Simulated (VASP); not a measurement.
# TcMo (Cmmm) in VASP: a series of runs

TcMo is run at these levels: PBEsol; tasks: single point, relaxation of volume and atoms at fixed shape.

Everything below comes from runs of VASP 6.6.1. Logs are shortened: lines on timing, memory, paths and dates and some standing lists are left out, and cuts for length are marked.

### Step 1. The cell of the first run

Symmetry: Cmmm, No. 65, orthorhombic system. Conventional cell: a = 3.055 Å, b = 4.418 Å, c = 4.361 Å, α = 90.00°, β = 90.00°, γ = 90.00°. Within 3.5 Å of Tc (site symmetry mmm) lie 8 Mo at 2.66 to 3.10 Å and 6 Tc at 2.69 to 3.05 Å. Mo (site symmetry mmm) has 8 Tc at 2.66 to 3.10 Å and 6 Mo at 2.69 to 3.05 Å within 3.5 Å.

### Step 2. Single point, PBEsol

INCAR reads:

```
  PREC = Accurate
  ENCUT = 500
  EDIFF = 1E-6
  ISMEAR = 1
  SIGMA = 0.1
  LREAL = F
  LASPH = T
  NELM = 120
  ALGO = Normal
  ISIF = 2
  LWAVE = F
  LCHARG = T
  GGA = PS
  LELF = T
  LVHAR = T
  NBANDS = 20
  GGA_COMPAT = F
```

KPOINTS reads:

```
regular mesh
0
Gamma
  9 9 5
```

POSCAR reads:

```
TcMo
1.0
    1.5274831895     -2.2091683537      0.0000000000
    1.5274831895      2.2091683537      0.0000000000
    0.0000000000      0.0000000000      4.3609174207
Tc Mo
1 1
Direct
    0.5000000000      0.5000000000      0.5000000000
    0.0000000000      0.0000000000      0.0000000000
```

Potentials or basis: VASP PAW PBE potentials, release 64 (Tc_pv, Mo_sv).

Command:

```sh
$ cat potpaw_PBE.64/Tc_pv/POTCAR potpaw_PBE.64/Mo_sv/POTCAR > POTCAR
$ mpirun -np 1 vasp_std > vasp.out
```

OUTCAR:

```text
PREC = Accurate
   ENCUT = 500
   EDIFF = 1E-6
   ISMEAR = 1
   LREAL = F
   LASPH = T
   NELM = 120
   ISIF = 2
   GGA = PS

 ion  position               nearest neighbor table
   1  0.500  0.500  0.500-   2 2.66   2 2.66   2 2.66   2 2.66   2 3.10   2 3.10   2 3.10   2 3.10

   2  0.000  0.000  0.000-   1 2.66   1 2.66   1 2.66   1 2.66   1 3.10   1 3.10   1 3.10   1 3.10

  LATTYP: Found a base centered orthorhombic cell.
 ALAT       =     3.0549663790
 B/A-ratio  =     1.4462799780
 C/A-ratio  =     1.4274845873

  Lattice vectors:

 A1 = (   1.5274831895,  -2.2091683537,   0.0000000000)
 A2 = (   1.5274831895,   2.2091683537,   0.0000000000)
 A3 = (   0.0000000000,   0.0000000000,   4.3609174207)

Analysis of symmetry for initial positions (statically):
=====================================================================
 Subroutine PRICEL returns:
 Original cell was already a primitive cell.

 Routine SETGRP: Setting up the symmetry group for a
 base centered orthorhombic supercell.

 Subroutine GETGRP returns: Found  8 space group operations
 (whereof  8 operations were pure point group operations)
 out of a pool of  8 trial point group operations.

The static configuration has the point symmetry D_2h.

Analysis of symmetry for dynamics (positions and initial velocities):
=====================================================================
 Subroutine PRICEL returns:
 Original cell was already a primitive cell.

 Routine SETGRP: Setting up the symmetry group for a
 base centered orthorhombic supercell.

 Subroutine GETGRP returns: Found  8 space group operations
 (whereof  8 operations were pure point group operations)
 out of a pool of  8 trial point group operations.

The dynamic configuration has the point symmetry D_2h.

 Subroutine INISYM returns: Found  8 space group operations
 (whereof  8 operations are pure point group operations),
 and found     1 'primitive' translations

----------------------------------------------------------------------------------------

                                     Primitive cell

  volume of cell :      29.4315

  direct lattice vectors                    reciprocal lattice vectors
     1.527483190 -2.209168354  0.000000000     0.327335845 -0.226329514  0.000000000
     1.527483190  2.209168354  0.000000000     0.327335845  0.226329514  0.000000000
     0.000000000  0.000000000  4.360917421     0.000000000  0.000000000  0.229309547

  length of vectors
     2.685820119  2.685820119  4.360917421     0.397962064  0.397962064  0.229309547

  position of ions in fractional coordinates (direct lattice)
     0.500000000  0.500000000  0.500000000
     0.000000000  0.000000000  0.000000000

  ion indices of the primitive-cell ions
   primitive index   ion index
                 1           1
                 2           2

----------------------------------------------------------------------------------------

 KPOINTS: regular mesh

Automatic generation of k-mesh.
 Grid dimensions read from file:
 generate k-points for:    9    9    5

 Generating k-lattice:

  Cartesian coordinates                     Fractional coordinates (reciprocal lattice)
     0.036370649 -0.025147724  0.000000000     0.111111111  0.000000000  0.000000000
     0.036370649  0.025147724  0.000000000     0.000000000  0.111111111  0.000000000
     0.000000000  0.000000000  0.045861909     0.000000000  0.000000000  0.200000000

  Length of vectors
     0.044218007  0.044218007  0.045861909

  Shift w.r.t. Gamma in fractional coordinates (k-lattice)
     0.000000000  0.000000000  0.000000000

 Subroutine IBZKPT returns following result:
 ===========================================

 Found     75 irreducible k-points:

 Following reciprocal coordinates:
            Coordinates               Weight
  0.000000  0.000000  0.000000      1.000000
  0.111111 -0.000000  0.000000      4.000000
  0.222222 -0.000000  0.000000      4.000000
  0.333333 -0.000000  0.000000      4.000000
  0.444444 -0.000000  0.000000      4.000000
  0.111111  0.111111  0.000000      2.000000
[... 16 lines left out ...]
 -0.333333  0.333333  0.000000      2.000000
  0.444444  0.444444  0.000000      2.000000
 [... further k-points ...]
   k-points           NKPTS =     75   k-points in BZ     NKDIM =     75   number of bands    NBANDS=     20
   number of dos      NEDOS =    301   number of ions     NIONS =      2
   total plane-waves  NPLWV =  12800
   dimension x,y,z NGX =    20 NGY =   20 NGZ =   32
   dimension x,y,z NGXF=    40 NGYF=   40 NGZF=   64
   ions per type =               1   1
   NGX,Y,Z   is equivalent  to a cutoff of  12.38, 12.38, 12.20 a.u.
   NGXF,Y,Z  is equivalent  to a cutoff of  24.76, 24.76, 24.40 a.u.
 SYSTEM =  unknown system
   PREC   = accura    normal or accurate (medium, high low for compatibility)
   ISTART =      0    job   : 0-new  1-cont  2-samecut
   ICHARG =      2    charge: 1-file 2-atom 10-const
   ISPIN  =      1    spin polarized calculation?
   LNONCOLLINEAR =      F non collinear calculations
   LSORBIT =      F    spin-orbit coupling
   LASPH  =      T    aspherical Exc in radial PAW
   ENCUT  =  500.0 eV  36.75 Ry    6.06 a.u.   4.90  4.90  7.95*2*pi/ulx,y,z
   NELM   =    120;   NELMIN=  2; NELMDL= -5     # of ELM steps
   EDIFF  = 0.1E-05   stopping-criterion for ELM
   LREAL  =      F    real-space projection
[... 7 lines left out ...]
   TEBEG  =    0.0;   TEEND  =   0.0 temperature during run
   PSTRESS=    0.0 pullay stress
   NELECT =      27.0000    total number of electrons
   NUPDOWN=      -1.0000    fix difference up-down
   EMIN   =  10.00;   EMAX   =-10.00  energy-range for DOS
   EFERMI =   0.00;   METHOD = LEGACY
   ISMEAR =     1;   SIGMA  =   0.10  broadening in eV -4-tet -1-fermi 0-gaus
   EFERMI_NEDOS =   21; number of points for ismear=-14 and -15
   IALGO  =     38    algorithm
   IMIX   =      4    mixing-type and parameters
     AMIX     =   0.40;   BMIX     =  1.00
     AMIX_MAG =   1.60;   BMIX_MAG =  1.00
  volume/ion in A,a.u.               =      14.72        99.31
  Fermi-wavevector in a.u.,A,eV,Ry     =   1.590713  3.006011 34.427726  2.530367
  Thomas-Fermi vector in A             =   2.689365
   LORBIT       =      0    0 simple, 1 ext, 2 COOP (PROOUT), +10 PAW based schemes
   GGA     = PS    functional components
   LHFCALC =     F    Hartree Fock is set to
   AEXX    =    0.0000 exact exchange contribution
   IVDW    =     0    specifies the selected vdW correction
   LEPSILON=     F    determine dielectric tensor
   LRPA    =     F    only Hartree local field effects (RPA)
 non-spin polarized calculation
 Methfessel and Paxton  Order N= 1 SIGMA  =   0.10
  energy-cutoff  :      500.00
  volume of cell :       29.43
 maximum number of plane-waves:       763
   NGX =  9   NGY =  9   NGZ = 15

 number of electron      27.0000002 magnetization

 Free energy of the ion-electron system (eV)
  ---------------------------------------------------
  ext. energy  EPLUGINS =         0.00000000
  ---------------------------------------------------
  free energy    TOTEN  =       -22.82287969 eV

  energy without entropy =      -22.82257099  energy(sigma->0) =      -22.82277679

 E-fermi :  13.1756     XC(G=0): -13.8289

 val. band max:       13.1526580754   @ k =  -0.3333   0.3333   0.2000
 cond. band min:      13.1872564904   @ k =  -0.1111   0.1111   0.0000
 fundamental gap:      0.0345984150
 Fermi energy:        13.1756136997

 k-point     1 :       0.0000    0.0000    0.0000
  band No.  band energies     occupation
      1     -48.1121      2.00000
      2     -26.3193      2.00000
      3     -25.8080      2.00000
      4     -25.5984      2.00000
      5     -22.1410      2.00000
      6     -21.6401      2.00000
[... 12 lines left out ...]
     19      17.4406      0.00000
     20      24.7540      0.00000

 k-point     2 :       0.1111   -0.0000    0.0000
  band No.  band energies     occupation
      1     -48.0930      2.00000
      2     -26.2948      2.00000
      3     -25.8689      2.00000
      4     -25.6450      2.00000
      5     -22.1403      2.00000
      6     -21.7404      2.00000
[... 12 lines left out ...]
     19      18.5587      0.00000
     20      24.4219      0.00000

 k-point     3 :       0.2222   -0.0000    0.0000
  band No.  band energies     occupation
      1     -48.0445      2.00000
      2     -26.2321      2.00000
      3     -26.0828      2.00000
      4     -25.6979      2.00000
      5     -22.1392      2.00000
      6     -22.0777      2.00000
[... 12 lines left out ...]
     19      20.9123      0.00000
     20      23.6937      0.00000

 k-point     4 :       0.3333   -0.0000    0.0000
  band No.  band energies     occupation
      1     -47.9888      2.00000
      2     -26.3511      2.00000
      3     -26.1594      2.00000
      4     -25.7243      2.00000
      5     -22.4748      2.00000
      6     -22.1389      2.00000
[... 12 lines left out ...]
     19      23.3004      0.00000
     20      23.5142      0.00000

 k-point     5 :       0.4444   -0.0000    0.0000
  band No.  band energies     occupation
      1     -47.9520      2.00000
      2     -26.5261      2.00000
      3     -26.1113      2.00000
      4     -25.7368      2.00000
      5     -22.7287      2.00000
      6     -22.1393      2.00000
[... 12 lines left out ...]
     19      20.5966      0.00000
     20      24.2556      0.00000
[... 353 lines left out ...]
      6     -22.2166      2.00000
[... 12 lines left out ...]
     19      20.4005      0.00000
     20      24.0920      0.00000

 k-point    22 :      -0.4444    0.3333    0.0000
  band No.  band energies     occupation
      1     -47.8753      2.00000
      2     -26.4793      2.00000
      3     -26.1435      2.00000
      4     -26.1089      2.00000
      5     -22.6537      2.00000
      6     -22.1129      2.00000
[... 12 lines left out ...]
     19      22.9773      0.00000
     20      23.0518      0.00000

 k-point    23 :      -0.3333    0.3333    0.0000
  band No.  band energies     occupation
      1     -47.9093      2.00000
      2     -26.3523      2.00000
      3     -26.1453      2.00000
      4     -26.0998      2.00000
      5     -22.4849      2.00000
      6     -22.0415      2.00000
[... 12 lines left out ...]
     19      21.5587      0.00000
     20      23.2334      0.00000

 k-point    24 :       0.4444    0.4444    0.0000
  band No.  band energies     occupation
      1     -47.8448      2.00000
      2     -26.5619      2.00000
      3     -26.2086      2.00000
      4     -26.0840      2.00000
      5     -22.7672      2.00000
      6     -22.1985      2.00000
[... 12 lines left out ...]
     19      21.7710      0.00000
     20      23.1502      0.00000

 [... further k-points ...]

------------------------ aborting loop because EDIFF is reached ----------------------------------------

  FORCE on cell =-STRESS in cart. coord.  units (eV):
  Direction    XX          YY          ZZ          XY          YZ          ZX
  --------------------------------------------------------------------------------------
  -------------------------------------------------------------------------------------
  Total        0.1398671     -0.3037258      0.1429625     -0.0000000      0.0000000      0.0000000
  in kB        7.6140039    -16.5340474      7.7825065     -0.0000000      0.0000000      0.0000000
  external PRESSURE =      -0.3791790 kB  Pullay stress =       0.0000000 kB

 VOLUME and BASIS-vectors are now :
 -----------------------------------------------------------------------------
  energy-cutoff  :      500.00
  volume of cell :       29.43
      direct lattice vectors                 reciprocal lattice vectors
     1.527483190 -2.209168354  0.000000000     0.327335845 -0.226329514  0.000000000
     1.527483190  2.209168354  0.000000000     0.327335845  0.226329514  0.000000000
     0.000000000  0.000000000  4.360917421     0.000000000  0.000000000  0.229309547

 POSITION                                       TOTAL-FORCE (eV/Angst)
 -----------------------------------------------------------------------------------
      1.52748      0.00000      2.18046         0.000000     -0.000000      0.000000
      0.00000      0.00000      0.00000        -0.000000      0.000000      0.000000
 -----------------------------------------------------------------------------------
    total drift:                                0.000000      0.000000      0.000000

  FREE ENERGIE OF THE ION-ELECTRON SYSTEM (eV)
  ---------------------------------------------------
  free  energy   TOTEN  =       -22.8228796931 eV

  energy  without entropy=      -22.8225709910  energy(sigma->0) =      -22.82277679
```

Wall time 56 s (1 thread of Intel Xeon 8259CL, shared host); peak memory 0.17 GiB.

Results:

| Property | Result |
| --- | --- |
| Free energy | -22.8229 eV |
| Pressure | 0.0 GPa |
| Band gap on the k mesh | zero (an odd number of electrons rules out a gap without spin polarisation) |

Stress tensor (GPa, compression positive):
```
 0.76  0.00  0.00
 0.00 -1.65  0.00
 0.00  0.00  0.78
```

Caveat: the PAW data sets were made with another functional, which shifts forces and pressure a little.

### Step 3. Relaxation of volume and atoms at fixed shape, PBEsol

This run uses another cell than the first one, of 15.35 Å³/atom.

INCAR reads:

```
ALGO = Normal
EDIFF = 1E-7
EDIFFG = -0.02
ENCUT = 500
GGA = PS
GGA_COMPAT = F
IBRION = 2
ISIF = 8
ISMEAR = 1
LASPH = T
LCHARG = F
LREAL = F
LWAVE = F
NELM = 120
NELMIN = 4
NSW = 50
PREC = Accurate
SIGMA = 0.1
```

KPOINTS reads:

```
k-points
0
Gamma
  9 9 5
```

POSCAR reads:

```
TcMo
1.0
    1.5490500000     -2.2403600000      0.0000000000
    1.5490500000      2.2403600000      0.0000000000
    0.0000000000      0.0000000000      4.4224900000
Tc Mo
1 1
Direct
    0.5000000000      0.5000000000      0.5000000000
    0.0000000000      0.0000000000      0.0000000000
```

Potentials or basis: VASP PAW PBE potentials, release 64 (Tc_pv, Mo_sv).

Command:

```sh
$ cat potpaw_PBE.64/Tc_pv/POTCAR potpaw_PBE.64/Mo_sv/POTCAR > POTCAR
$ mpirun -np 1 vasp_std > vasp.out
```

Wall time 2.8 min (1 thread of Intel Xeon 8259CL, shared host); peak memory 0.17 GiB.

It converged, with:

- Free energy: -22.8241 eV
- Relaxed volume: 14.72 Å³/atom
- Relaxed cell: a = 2.686 Å, b = 2.686 Å, c = 4.361 Å, α = 90.00°, β = 90.00°, γ = 110.68°
- Space group after relaxing (to 0.1 Å): Cmmm (No. 65)
- Energy gained by relaxing: 23.9 meV/atom
- Ionic steps: 4
- Pressure after relaxing: -0.1 GPa
- Band gap on the k mesh: zero (an odd number of electrons rules out a gap without spin polarisation)

Stress tensor (GPa, compression positive):
```
 0.71  0.00  0.00
 0.00 -1.71  0.00
 0.00  0.00  0.72
```

The path:
```
step  energy change (eV)  largest force (eV/Å)  pressure (GPa)  volume (Å³)
   1              0.0000                0.0000          -11.64        30.70
   2              0.4221                0.0000           48.98        26.00
   3             -0.0477                0.0000           -0.66        29.49
   4             -0.0478                0.0000           -0.10        29.44
```

Final structure:
```
Tc Mo
1.0
     1.52763   -2.20938    0.00000
     1.52763    2.20938    0.00000
     0.00000    0.00000    4.36133
Tc Mo
1 1
Direct
  0.50000 0.50000 0.50000
  0.00000 0.00000 0.00000
```

Levels at points of the mesh, in eV from the Fermi level:
```
           k point  band 10  band 11  band 12  band 13  band 14  band 15  band 16  band 17
(0.00, 0.00, 0.00)    -3.93    -2.17    -2.10    -1.80     0.45     0.70     1.35     1.40
```

Caveat: the PAW data sets were made with another functional, which shifts forces and pressure a little.

The gap in the log of VASP goes by the Fermi energy; the results here count the filled bands.